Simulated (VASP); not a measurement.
# LaI (P6_3/mmc) in VASP: single point with PBE

Aim: the single point of LaI with PBE.

All numbers are computed with VASP 6.6.1; they aren't measurements. Logs are shortened: lines on timing, memory, paths and dates and some standing lists are left out, and cuts for length are marked.

### Step 1. The crystal as given

The structure is hexagonal, space group P6_3/mmc (No. 194). The conventional cell has a = 3.979 Å, b = 3.979 Å, c = 9.774 Å, α = 90.00°, β = 90.00°, γ = 120.00°. La (site symmetry -3m) has 6 I at 3.35 Å as nearest neighbours. I (site symmetry -6m2) is surrounded by 6 La at 3.35 Å.

The cell comes from a database or a generator and needn't be the stable form of this composition.

### Step 2. Single point, PBE

The input, INCAR:

```
PREC = Accurate
ENCUT = 520
EDIFF = 1E-6
ISMEAR = 0
SIGMA = 0.1
LREAL = False
LASPH = True
NELM = 100
ALGO = Normal
ISIF = 2
LWAVE = False
LCHARG = True
GGA = PE
LELF = True
LVHAR = True
NBANDS = 26
```

The input, KPOINTS:

```
regular mesh
0
Gamma
  6 6 2
```

The input, POSCAR:

```
LaI
1.0
    3.9791035700      0.0000000000      0.0000000000
   -1.9895517800      3.4460048700      0.0000000000
    0.0000000000      0.0000000000      9.7742557500
La I
2 2
Direct
    0.0000000000      0.0000000000      0.5000000000
    0.0000000000      0.0000000000      0.0000000000
    0.6666666900      0.3333333400      0.7500000000
    0.3333333400      0.6666666900      0.2500000000
```

Potentials or basis: VASP PAW PBE potentials, release 64 (La, I).

Command:

```bash
$ cat potpaw_PBE.64/La/POTCAR potpaw_PBE.64/I/POTCAR > POTCAR
$ mpirun -np 1 vasp_std > vasp.out
```

OUTCAR:

```text
PREC = Accurate
   ENCUT = 520
   EDIFF = 1E-6
   ISMEAR = 0
   LREAL = False
   LASPH = True
   NELM = 100
   ISIF = 2
   GGA = PE

 ion  position               nearest neighbor table
   1  0.000  0.000  0.500-   4 3.35   3 3.35   4 3.35   3 3.35   3 3.35   4 3.35
   2  0.000  0.000  0.000-   4 3.35   3 3.35   4 3.35   3 3.35   3 3.35   4 3.35
   3  0.667  0.333  0.750-   1 3.35   2 3.35   1 3.35   2 3.35   1 3.35   2 3.35
   4  0.333  0.667  0.250-   1 3.35   2 3.35   1 3.35   2 3.35   1 3.35   2 3.35

  LATTYP: Found a hexagonal cell.
 ALAT       =     3.9791035700
 C/A-ratio  =     2.4563964164

  Lattice vectors:

 A1 = (   3.9791035700,   0.0000000000,   0.0000000000)
 A2 = (  -1.9895517800,   3.4460048700,   0.0000000000)
 A3 = (   0.0000000000,   0.0000000000,   9.7742557500)

Analysis of symmetry for initial positions (statically):
=====================================================================
 Subroutine PRICEL returns:
 Original cell was already a primitive cell.

 Routine SETGRP: Setting up the symmetry group for a
 hexagonal supercell.

 Subroutine GETGRP returns: Found 24 space group operations
 (whereof 12 operations were pure point group operations)
 out of a pool of 24 trial point group operations.

The static configuration has the point symmetry D_3d.
 The point group associated with its full space group is D_6h.

Analysis of symmetry for dynamics (positions and initial velocities):
=====================================================================
 Subroutine PRICEL returns:
 Original cell was already a primitive cell.

 Routine SETGRP: Setting up the symmetry group for a
 hexagonal supercell.

 Subroutine GETGRP returns: Found 24 space group operations
 (whereof 12 operations were pure point group operations)
 out of a pool of 24 trial point group operations.

The dynamic configuration has the point symmetry D_3d.
 The point group associated with its full space group is D_6h.

 Subroutine INISYM returns: Found 24 space group operations
 (whereof 12 operations are pure point group operations),
 and found     1 'primitive' translations

----------------------------------------------------------------------------------------

                                     Primitive cell

  volume of cell :     134.0247

[... 80 lines left out ...]
   NELM   =    100;   NELMIN=  2; NELMDL= -5     # of ELM steps
   EDIFF  = 0.1E-05   stopping-criterion for ELM
   LREAL  =      F    real-space projection
   EDIFFG = 0.1E-04   stopping-criterion for IOM
   NSW    =      0    number of steps for IOM
   IBRION =     -1    ionic relax: 0-MD 1-quasi-New 2-CG
   NFREE  =      0    steps in history (QN), initial steepest desc. (CG)
   ISIF   =      2    stress and relaxation
   ISYM   =      2    0-nonsym 1-usesym 2-fastsym
   POTIM  = 0.5000    time-step for ionic-motion
   TEBEG  =    0.0;   TEEND  =   0.0 temperature during run
   PSTRESS=    0.0 pullay stress
   NELECT =      36.0000    total number of electrons
   NUPDOWN=      -1.0000    fix difference up-down
   EMIN   =  10.00;   EMAX   =-10.00  energy-range for DOS
   EFERMI =   0.00;   METHOD = LEGACY
   ISMEAR =     0;   SIGMA  =   0.10  broadening in eV -4-tet -1-fermi 0-gaus
   EFERMI_NEDOS =   21; number of points for ismear=-14 and -15
   IALGO  =     38    algorithm
   IMIX   =      4    mixing-type and parameters
     AMIX     =   0.40;   BMIX     =  1.00
     AMIX_MAG =   1.60;   BMIX_MAG =  1.00
  volume/ion in A,a.u.               =      33.51       226.11
  Fermi-wavevector in a.u.,A,eV,Ry     =   1.056284  1.996087 15.180510  1.115736
  Thomas-Fermi vector in A             =   2.191514
   LORBIT       =      0    0 simple, 1 ext, 2 COOP (PROOUT), +10 PAW based schemes
   GGA     = PE    functional components
   LHFCALC =     F    Hartree Fock is set to
   AEXX    =    0.0000 exact exchange contribution
   IVDW    =     0    specifies the selected vdW correction
   LEPSILON=     F    determine dielectric tensor
   LRPA    =     F    only Hartree local field effects (RPA)
 non-spin polarized calculation
 Gauss-broadening in eV      SIGMA  =   0.10
  energy-cutoff  :      520.00
  volume of cell :      134.02
 maximum number of plane-waves:      3655
 NGX is ok and might be reduce to    30
   NGX = 15   NGY = 15   NGZ = 37

 number of electron      36.0000002 magnetization

 Free energy of the ion-electron system (eV)
  ---------------------------------------------------
  ext. energy  EPLUGINS =         0.00000000
  ---------------------------------------------------
  free energy    TOTEN  =       -17.15802590 eV

  energy without entropy =      -17.13978642  energy(sigma->0) =      -17.14890616

 E-fermi :   8.6175     XC(G=0):  -9.6050

 val. band max:        8.5585032051   @ k =   0.1667   0.1667   0.5000
 cond. band min:       8.6358612484   @ k =   0.1667  -0.0000   0.0000
 fundamental gap:      0.0773580434
 Fermi energy:         8.6174599402

 k-point     1 :       0.0000    0.0000    0.0000
  band No.  band energies     occupation
      1     -24.8366      2.00000
      2     -24.8320      2.00000
      3      -9.2448      2.00000
      4      -8.7559      2.00000
      5      -8.1765      2.00000
      6      -8.1765      2.00000
[... 395 lines left out ...]
     25       9.9961      0.00000
     26      10.0167      0.00000

------------------------ aborting loop because EDIFF is reached ----------------------------------------

  FORCE on cell =-STRESS in cart. coord.  units (eV):
  Direction    XX          YY          ZZ          XY          YZ          ZX
  --------------------------------------------------------------------------------------
  -------------------------------------------------------------------------------------
  Total       -0.1037108     -0.1037108     -0.8539308     -0.0000000     -0.0000000     -0.0000000
  in kB       -1.2397941     -1.2397942    -10.2081830     -0.0000000     -0.0000000     -0.0000000
  external PRESSURE =      -4.2292571 kB  Pullay stress =       0.0000000 kB

 VOLUME and BASIS-vectors are now :
 -----------------------------------------------------------------------------
  energy-cutoff  :      520.00
  volume of cell :      134.02
      direct lattice vectors                 reciprocal lattice vectors
     3.979103570  0.000000000  0.000000000     0.251312886  0.145095558  0.000000000
    -1.989551780  3.446004870  0.000000000     0.000000000  0.290191116  0.000000000
     0.000000000  0.000000000  9.774255750     0.000000000  0.000000000  0.102309580

 POSITION                                       TOTAL-FORCE (eV/Angst)
 -----------------------------------------------------------------------------------
      0.00000      0.00000      4.88713         0.000000      0.000000     -0.000000
      0.00000      0.00000      0.00000         0.000000      0.000000     -0.000000
      1.98955      1.14867      7.33069        -0.000000     -0.000000     -0.000000
     -0.00000      2.29734      2.44356         0.000000     -0.000000      0.000000
 -----------------------------------------------------------------------------------
    total drift:                               -0.000030     -0.000053     -0.000000

  FREE ENERGIE OF THE ION-ELECTRON SYSTEM (eV)
  ---------------------------------------------------
  free  energy   TOTEN  =       -17.1580258955 eV

  energy  without entropy=      -17.1397864244  energy(sigma->0) =      -17.14890616
```

stdout:

```text
POSCAR found type information on POSCAR LaI
 POSCAR found :  2 types and       4 ions
 scaLAPACK will be used
 LDA part: xc-table for (Slater+PW92), standard interpolation
 POSCAR, INCAR and KPOINTS ok, starting setup
 FFT: planning ... GRIDC
 FFT: planning ... GRID_SOFT
 FFT: planning ... GRID
 WAVECAR not read
 entering main loop
```

Run time: 90 s. Hardware: 1 thread of Intel Xeon Platinum 8175M at 2.50GHz (Skylake/Cascade Lake), shared host; peak memory 0.27 GiB.

What came out:

```yaml
Free_energy: -17.1580 eV
Pressure: -0.4 GPa
Band_gap_on_the_k_mesh: none (metal or under the smearing width)
```

Levels at points of the mesh, in eV from the Fermi level:
| k point | band 16 | band 17 | band 18 | band 19 | band 20 | band 21 |
| --- | --- | --- | --- | --- | --- | --- |
| (0.00, 0.00, 0.00) | -3.15 | -1.94 | -0.10 | 0.70 | 0.74 | 0.74 |
| (0.50, 0.00, 0.00) | -3.79 | -1.40 | -1.23 | 0.84 | 1.10 | 1.10 |
| (0.00, 0.00, 0.50) | -3.36 | -1.07 | -1.07 | 0.94 | 0.94 | 1.00 |
| (0.50, 0.00, 0.50) | -4.07 | -1.14 | -1.14 | 0.76 | 0.76 | 1.11 |
